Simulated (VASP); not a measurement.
# Cu2O (Cuprite) with PBEsol: from relaxation to properties, part 2 of 7

Aim: relax Cu2O (Cuprite) with PBEsol, compute its properties on that cell and hold them against experiment. The start is a cell from a database of measured crystal structures.

VASP 6.6.1, plane waves and PAW; the level of theory is named at each step.

So far. Step 2 (Full relaxation (PBEsol)): It ends with forces that vanish by symmetry and a pressure of 0.04 GPa. The volume lies -1.9 % from that of the database's start, which holds the thermal and zero-point expansion of its experiment. The relaxed cell has a = 4.232 Å (conventional setting).

The database entry behind the starting cell differs from later determinations by our own check (0.1 to 0.3 % short, probably kX units), so it need not match the best structure at ambient conditions.

## 3. Second relaxation

Level of this step: PBEsol; plane waves and PAW (Cu, O) (VASP).

The basis stayed that of the start cell while the cell moved. A rerun from the cell reached resets it; the error of the finite cutoff stays.

Contents of INCAR:

```
SYSTEM = Cu2O
PREC = Accurate
ENCUT = 520
EDIFF = 1E-06
NELM = 100
ISMEAR = 0
SIGMA = 0.05
LREAL = .FALSE.
ALGO = Normal
GGA = PS
NBANDS = 34
LASPH = .TRUE.
LORBIT = 11
LWAVE = .FALSE.
LCHARG = .FALSE.
KPAR = 4
IBRION = 2
NSW = 60
ISIF = 3
EDIFFG = -0.01
```

Contents of POSCAR:

```
Cu2O
1.0
    4.2323836902      0.0000000000      0.0000000000
    0.0000000000      4.2323836902      0.0000000000
    0.0000000000      0.0000000000      4.2323836902
Cu O
4 2
Direct
    0.2500000000      0.2500000000      0.2500000000
    0.2500000000      0.7500000000      0.7500000000
    0.7500000000      0.7500000000      0.2500000000
    0.7500000000      0.2500000000      0.7500000000
    0.0000000000      0.0000000000      0.0000000000
    0.5000000000      0.5000000000      0.5000000000
```

Contents of KPOINTS:

```
Automatic mesh
0
Gamma
6 6 6
0 0 0
```

PAW data sets: Cu and O (PBE family, release 64).

Command:

```sh
$ mpirun -np 4 vasp_std
```

What it wrote:

```text
[banner, memory and clock lines left out]
running    4 mpi-ranks, on    1 nodes
 distrk:  each k-point on    1 cores,    4 groups
 distr:  one band on    1 cores,    1 groups

 POSCAR found type information on POSCAR CuO
 POSCAR found :  2 types and       6 ions
 [... a notice as in an earlier step ...]

 LDA part: xc-table for (Slater+PW92), standard interpolation
 POSCAR, INCAR and KPOINTS ok, starting setup
 FFT: planning ... GRIDC
 FFT: planning ... GRID_SOFT
 FFT: planning ... GRID
 WAVECAR not read
 entering main loop
       N       E                     dE             d eps       ncg     rms          rms(c)
DAV:   1     0.529799644765E+03    0.52980E+03   -0.25303E+04  1360   0.259E+03
DAV:   2     0.560457695238E+02   -0.47375E+03   -0.45913E+03  1368   0.473E+02
DAV:   3    -0.305055673829E+02   -0.86551E+02   -0.83546E+02  1896   0.227E+02
DAV:   4    -0.362346530528E+02   -0.57291E+01   -0.56431E+01  2100   0.651E+01
DAV:   5    -0.362965726814E+02   -0.61920E-01   -0.61781E-01  1900   0.852E+00    0.194E+01
DAV:   6    -0.338014762393E+02    0.24951E+01   -0.69803E+01  1760   0.159E+02    0.133E+01
DAV:   7    -0.298995718218E+02    0.39019E+01   -0.16579E+01  1758   0.100E+02    0.326E+00
DAV:   8    -0.300055491323E+02   -0.10598E+00   -0.21149E+00  1862   0.948E+00    0.160E+00
DAV:   9    -0.299780870602E+02    0.27462E-01   -0.12418E-01  1940   0.469E+00    0.834E-01
DAV:  10    -0.299672258333E+02    0.10861E-01   -0.63816E-02  1894   0.464E+00    0.278E-01
DAV:  11    -0.299658833025E+02    0.13425E-02   -0.70330E-03  2084   0.109E+00    0.532E-02
DAV:  12    -0.299658703196E+02    0.12983E-04   -0.72562E-04  1708   0.272E-01    0.313E-02
DAV:  13    -0.299658678557E+02    0.24639E-05   -0.21641E-04  1808   0.220E-01    0.150E-02
DAV:  14    -0.299658644818E+02    0.33739E-05   -0.21920E-05  1812   0.101E-01    0.454E-03
DAV:  15    -0.299658642186E+02    0.26320E-06   -0.70251E-07   794   0.159E-02
   1 F= -.29965864E+02 E0= -.29965864E+02  d E =-.299659E+02
 curvature:   0.00 expect dE= 0.000E+00 dE for cont linesearch  0.000E+00
 trial: gam= 0.00000 g(F)=  0.525E-56 g(S)=  0.244E-04 ort = 0.000E+00 (trialstep = 0.100E+01)
 search vector abs. value=  0.244E-04
 reached required accuracy - stopping structural energy minimisation
```

It took 16 s on 4 MPI ranks of AMD EPYC 7R43, shared host; peak memory 0.65 GiB.

From OUTCAR (step 3):

```text
  LATTYP: Found a simple cubic cell.
 ALAT       =     4.2323836902

 Found     20 irreducible k-points:

   ENCUT  =  520.0 eV  38.22 Ry    6.18 a.u.   7.87  7.87  7.87*2*pi/ulx,y,z

   NELECT =      56.0000    total number of electrons

 E-fermi :   5.0477

 k-point     1 :       0.0000    0.0000    0.0000
  band No.  band energies     occupation
    ...
     24       3.2161      2.00000
     25       3.2161      2.00000
     26       4.8286      2.00000
     27       4.8286      2.00000
     28       4.8286      2.00000
     29       5.3783      0.00000
     30       5.9426      0.00000
     31       5.9426      0.00000
     32      12.8502      0.00000
     33      12.8502      0.00000
    ...

 k-point     2 :       0.1667    0.0000    0.0000
  band No.  band energies     occupation
    ...
     24       3.1929      2.00000
     25       3.1929      2.00000
     26       3.9141      2.00000
     27       4.7576      2.00000
     28       4.7576      2.00000
     29       5.6217      0.00000
     30       6.3943      0.00000
     31       6.9230      0.00000
     32      12.3552      0.00000
     33      12.7137      0.00000
    ...

  Total       -0.0318224     -0.0318224     -0.0318224     -0.0000000     -0.0000000     -0.0000000
  in kB       -0.6724946     -0.6724946     -0.6724946     -0.0000000     -0.0000000     -0.0000000
  external PRESSURE =      -0.6724946 kB  Pullay stress =       0.0000000 kB

  energy-cutoff  :      520.00
  volume of cell :       75.81
      direct lattice vectors                 reciprocal lattice vectors
     4.232383690  0.000000000  0.000000000     0.236273475  0.000000000  0.000000000
     0.000000000  4.232383690  0.000000000     0.000000000  0.236273475  0.000000000
     0.000000000  0.000000000  4.232383690     0.000000000  0.000000000  0.236273475

 POSITION                                       TOTAL-FORCE (eV/Angst)
 -----------------------------------------------------------------------------------
      1.05810      1.05810      1.05810        -0.000000      0.000000      0.000000
      1.05810      3.17429      3.17429         0.000000     -0.000000     -0.000000
      3.17429      3.17429      1.05810        -0.000000      0.000000     -0.000000
      3.17429      1.05810      3.17429         0.000000     -0.000000     -0.000000
      0.00000      0.00000      0.00000        -0.000000     -0.000000      0.000000
      2.11619      2.11619      2.11619        -0.000000     -0.000000      0.000000
 -----------------------------------------------------------------------------------
    total drift:                               -0.000000      0.000000      0.000000

  FREE ENERGIE OF THE ION-ELECTRON SYSTEM (eV)
  ---------------------------------------------------
  free  energy   TOTEN  =       -29.9658642186 eV

  energy  without entropy=      -29.9658642186  energy(sigma->0) =      -29.96586422

 total charge
# of ion       s       p       d       tot
------------------------------------------
    1        0.435   0.344   9.223  10.003
    2        0.435   0.344   9.223  10.003
    3        0.435   0.344   9.223  10.003
    4        0.435   0.344   9.223  10.003
    5        1.539   3.478   0.000   5.016
    6        1.539   3.478   0.000   5.016
--------------------------------------------------
tot          4.818   8.332  36.894  50.044

[... 6 parts as in an earlier step ...]

[... 6 further parts left out ...]
```

Little changed from the start: no atom moved by 0.005 Å and no cell edge by 0.1 %.

This step gave:

```
Fermi energy                    : 5.048 eV
pressure                        : -0.06725 GPa
SCF cycles over all ionic steps : 15
gap on the k-mesh               : 0.5497 eV
least direct gap on the k-mesh  : 0.5497 eV
```

It ends with forces that vanish by symmetry and a pressure of -0.07 GPa. The volume moved by under 0.01 %: the run met its threshold at the first step.

## 4. Density, ELF and potential (PBEsol)

A single point on the relaxed cell gives a clean self-consistent state, with density, ELF and potential written out.

Changes to INCAR since step 3:

```diff
@@ -14,7 +14,5 @@
 LWAVE = .FALSE.
-LCHARG = .FALSE.
-KPAR = 4
-IBRION = 2
-NSW = 60
-ISIF = 3
-EDIFFG = -0.01
+LCHARG = .TRUE.
+ISIF = 2
+LELF = .TRUE.
+LVHAR = .TRUE.
```

POSCAR is that of step 3.

KPOINTS is that of step 3.

Command:

```sh
$ mpirun -np 4 vasp_std
```

What it wrote:

```text
[banner, memory and clock lines left out]
running    4 mpi-ranks, on    1 nodes
 distrk:  each k-point on    4 cores,    1 groups
 distr:  one band on    1 cores,    4 groups

 POSCAR found type information on POSCAR CuO
 POSCAR found :  2 types and       6 ions
 [... a notice as in an earlier step ...]

 LDA part: xc-table for (Slater+PW92), standard interpolation
|                                                                             |
|           W    W    AA    RRRRR   N    N  II  N    N   GGGG   !!!           |
|           W    W   A  A   R    R  NN   N  II  NN   N  G    G  !!!           |
|           W    W  A    A  R    R  N N  N  II  N N  N  G       !!!           |
|           W WW W  AAAAAA  RRRRR   N  N N  II  N  N N  G  GGG   !            |
|           WW  WW  A    A  R   R   N   NN  II  N   NN  G    G                |
|           W    W  A    A  R    R  N    N  II  N    N   GGGG   !!!           |
|                                                                             |
|     The number of bands has been changed from the values supplied in        |
|     The orbitals not found in the WAVECAR file will be initialized with     |
|     random numbers, which is usually adequate. For correlated               |
|     calculations, however, you should redo the groundstate calculation.     |
|     I found NBANDS = 34. Now, NBANDS = 36.                                  |
|                                                                             |

 POSCAR, INCAR and KPOINTS ok, starting setup
 FFT: planning ... GRIDC
 FFT: planning ... GRID_SOFT
 FFT: planning ... GRID
 WAVECAR not read
 entering main loop
       N       E                     dE             d eps       ncg     rms          rms(c)
DAV:   1     0.538856614761E+03    0.53886E+03   -0.25220E+04  1440   0.247E+03
DAV:   2     0.566296612320E+02   -0.48223E+03   -0.46235E+03  1448   0.463E+02
DAV:   3    -0.307109267571E+02   -0.87341E+02   -0.83608E+02  1848   0.219E+02
DAV:   4    -0.362449404770E+02   -0.55340E+01   -0.54488E+01  2140   0.620E+01
DAV:   5    -0.362966421285E+02   -0.51702E-01   -0.51658E-01  1932   0.757E+00    0.194E+01
DAV:   6    -0.338069928720E+02    0.24896E+01   -0.62162E+01  1824   0.150E+02    0.133E+01
DAV:   7    -0.299146715374E+02    0.38923E+01   -0.15444E+01  1832   0.950E+01    0.317E+00
DAV:   8    -0.300040708704E+02   -0.89399E-01   -0.18733E+00  1968   0.850E+00    0.158E+00
DAV:   9    -0.299777650736E+02    0.26306E-01   -0.11149E-01  1988   0.434E+00    0.826E-01
DAV:  10    -0.299670193422E+02    0.10746E-01   -0.56382E-02  1972   0.426E+00    0.263E-01
DAV:  11    -0.299658872206E+02    0.11321E-02   -0.55487E-03  2140   0.971E-01    0.525E-02
DAV:  12    -0.299658676757E+02    0.19545E-04   -0.63190E-04  1836   0.257E-01    0.294E-02
DAV:  13    -0.299658678512E+02   -0.17548E-06   -0.17461E-04  1852   0.213E-01    0.143E-02
DAV:  14    -0.299658642990E+02    0.35522E-05   -0.20828E-05  1912   0.988E-02    0.327E-03
DAV:  15    -0.299658641802E+02    0.11873E-06   -0.91160E-07   876   0.156E-02
   1 F= -.29965864E+02 E0= -.29965864E+02  d E =-.155226E-15
```

Elapsed: 17 s, on 4 MPI ranks; peak memory 0.42 GiB; 66 s of CPU time.

Parts of OUTCAR (step 4):

```text
 Found     20 irreducible k-points:

   k-points           NKPTS =     20   k-points in BZ     NKDIM =     20   number of bands    NBANDS=     36

   NELECT =      56.0000    total number of electrons

 E-fermi :   5.0958

 k-point     1 :       0.0000    0.0000    0.0000
  band No.  band energies     occupation
    ...
     24       3.2161      2.00000
     25       3.2161      2.00000
     26       4.8285      2.00000
     27       4.8285      2.00000
     28       4.8285      2.00000
     29       5.3783      0.00000
     30       5.9426      0.00000
     31       5.9426      0.00000
     32      12.8502      0.00000
     33      12.8502      0.00000
    ...

 k-point     3 :       0.3333    0.0000    0.0000
  band No.  band energies     occupation
    ...
     24       3.1148      2.00000
     25       3.3835      2.00000
     26       3.3835      2.00000
     27       4.5665      2.00000
     28       4.5665      2.00000
     29       6.2822      0.00000
     30       7.4997      0.00000
     31       7.5807      0.00000
     32      10.8147      0.00000
     33      12.4464      0.00000
    ...

  Total       -0.0316399     -0.0316399     -0.0316399      0.0000000      0.0000000      0.0000000
  in kB       -0.6686370     -0.6686370     -0.6686370      0.0000000      0.0000000      0.0000000
  external PRESSURE =      -0.6686370 kB  Pullay stress =       0.0000000 kB

 POSITION                                       TOTAL-FORCE (eV/Angst)
 -----------------------------------------------------------------------------------
      1.05810      1.05810      1.05810         0.000000      0.000000     -0.000000
      1.05810      3.17429      3.17429        -0.000000     -0.000000      0.000000
      3.17429      3.17429      1.05810        -0.000000      0.000000      0.000000
      3.17429      1.05810      3.17429         0.000000     -0.000000     -0.000000
      0.00000      0.00000      0.00000         0.000000     -0.000000      0.000000
      2.11619      2.11619      2.11619         0.000000     -0.000000      0.000000
 -----------------------------------------------------------------------------------
    total drift:                               -0.000000      0.000000      0.000000

  FREE ENERGIE OF THE ION-ELECTRON SYSTEM (eV)
  ---------------------------------------------------
  free  energy   TOTEN  =       -29.9658641802 eV

  energy  without entropy=      -29.9658641802  energy(sigma->0) =      -29.96586418

[... 11 parts as in an earlier step ...]

[... 3 further parts left out ...]
```

Numbers from this step:

* SCF cycles: 15
* bands: 36
* Fermi energy: 5.096 eV
* pressure: -0.06686 GPa
* gap on the k-mesh: 0.5498 eV
* least direct gap on the k-mesh: 0.5498 eV

Valence electrons inside each PAW sphere by angular momentum. Sphere charges, by row:

```tsv
atom	s (e)	p (e)	d (e)	tot (e)
Cu1	0.435	0.344	9.223	10
Cu2	0.435	0.344	9.223	10
Cu3	0.435	0.344	9.223	10
Cu4	0.435	0.344	9.223	10
O5	1.539	3.478	0	5.016
O6	1.539	3.478	0	5.016
```

Electrostatic potential energy in the ac plane at fractional y = 0.250, with atoms of Cu within 0.2 Å of it. With pseudopotentials it is smooth inside the atoms' cores, unlike the true potential.

Ten even steps from '0' (-48 eV) to '9' (3 eV), each cell a mean:
```
99999999875679
99999999632247
99999998410026
99999998410025
99999998521137
99999999854468
99999999988899
98756799999999
96322479999999
84100269999999
84100259999999
85211379999999
98544689999999
99888999999999
```
Columns run along a (4.2 Å; values clipped at the 3rd and 97th percentile), rows up along c (4.2 Å). Atoms in or near the plane, at fractional coordinates: Cu at (0.25, 0.25), Cu at (0.75, 0.75).

ELF in the ac plane at fractional y = 0.250, with atoms of Cu within 0.2 Å of it. It is the smooth field of the valence electrons, not physical close to the nuclei.

Values, 14 rows by 14 columns, each cell a mean:
```
0.28 0.24 0.15 0.11 0.12 0.13 0.14 0.17 0.20 0.20 0.18 0.16 0.16 0.21
0.18 0.16 0.10 0.07 0.07 0.09 0.13 0.18 0.20 0.13 0.07 0.07 0.13 0.16
0.13 0.11 0.06 0.04 0.04 0.07 0.12 0.18 0.16 0.04 0.01 0.01 0.07 0.16
0.15 0.10 0.05 0.04 0.04 0.07 0.11 0.15 0.14 0.02 0.01 0.01 0.07 0.18
0.16 0.11 0.07 0.05 0.06 0.10 0.15 0.15 0.15 0.06 0.02 0.04 0.13 0.20
0.16 0.13 0.11 0.10 0.11 0.16 0.24 0.23 0.17 0.15 0.14 0.16 0.20 0.20
0.15 0.16 0.16 0.15 0.13 0.18 0.28 0.32 0.23 0.15 0.15 0.18 0.18 0.17
0.17 0.20 0.20 0.18 0.16 0.16 0.21 0.28 0.24 0.15 0.11 0.12 0.13 0.14
0.18 0.20 0.13 0.07 0.07 0.13 0.16 0.18 0.16 0.10 0.07 0.07 0.09 0.13
0.18 0.16 0.04 0.01 0.01 0.07 0.16 0.13 0.11 0.06 0.04 0.04 0.07 0.12
0.15 0.14 0.02 0.01 0.01 0.07 0.18 0.15 0.10 0.05 0.04 0.04 0.07 0.11
0.15 0.15 0.06 0.02 0.04 0.13 0.20 0.16 0.11 0.07 0.05 0.06 0.10 0.15
0.23 0.17 0.15 0.14 0.16 0.20 0.20 0.16 0.13 0.11 0.10 0.11 0.16 0.24
0.32 0.23 0.15 0.15 0.18 0.18 0.17 0.15 0.16 0.16 0.15 0.13 0.18 0.28
```
Columns run along a (4.2 Å), rows up along c (4.2 Å). Atoms in or near the plane, at fractional coordinates: Cu at (0.25, 0.25), Cu at (0.75, 0.75).

Valence density in the ac plane at fractional y = 0.250, with atoms of Cu within 0.2 Å of it. It is the smooth field of the valence electrons, not physical close to the nuclei.

Values in e/Å³, 14 rows by 14 columns, each cell a mean:
```
 0  0  0  0  0  0  0  0  0  1  1  1  0  0
 0  0  0  0  0  0  0  0  1  2  5  4  1  0
 0  0  0  0  0  0  0  0  1  7 12 11  4  1
 0  0  0  0  0  0  0  0  2  7 14 12  5  1
 0  0  0  0  0  0  0  0  1  4  7  7  2  1
 0  0  0  0  0  0  0  0  0  1  2  1  1  0
 0  0  0  0  0  0  0  0  0  0  0  0  0  0
 0  0  1  1  1  0  0  0  0  0  0  0  0  0
 0  1  2  5  4  1  0  0  0  0  0  0  0  0
 0  1  7 12 11  4  1  0  0  0  0  0  0  0
 0  2  7 14 12  5  1  0  0  0  0  0  0  0
 0  1  4  7  7  2  1  0  0  0  0  0  0  0
 0  0  1  2  1  1  0  0  0  0  0  0  0  0
 0  0  0  0  0  0  0  0  0  0  0  0  0  0
```
Columns run along a (4.2 Å), rows up along c (4.2 Å). Atoms in or near the plane, at fractional coordinates: Cu at (0.25, 0.25), Cu at (0.75, 0.75).

In this run the pressure is -0.07 GPa, small enough to go on.

(Continued in part 3 of 7.)

[Lines on the potential files, build, host, timing and source positions are cut from VASP's logs without a mark.]

[Logs are printed without paths, hosts, clocks, repeated set-up lines and the standing remarks that a program may print on its own settings, such as how far it seeks lower states.]

[Hosts, paths, dates, database ids (printed as entryN), source tags and the programs' standing remarks are cut or masked in the printed files.]

[A measured line is paired with the nearest computed mode of its activity, which favours agreement.]

[In band tables of VASP the shares of atoms and orbitals are scaled to a sum of 1 inside the atoms' spheres.]
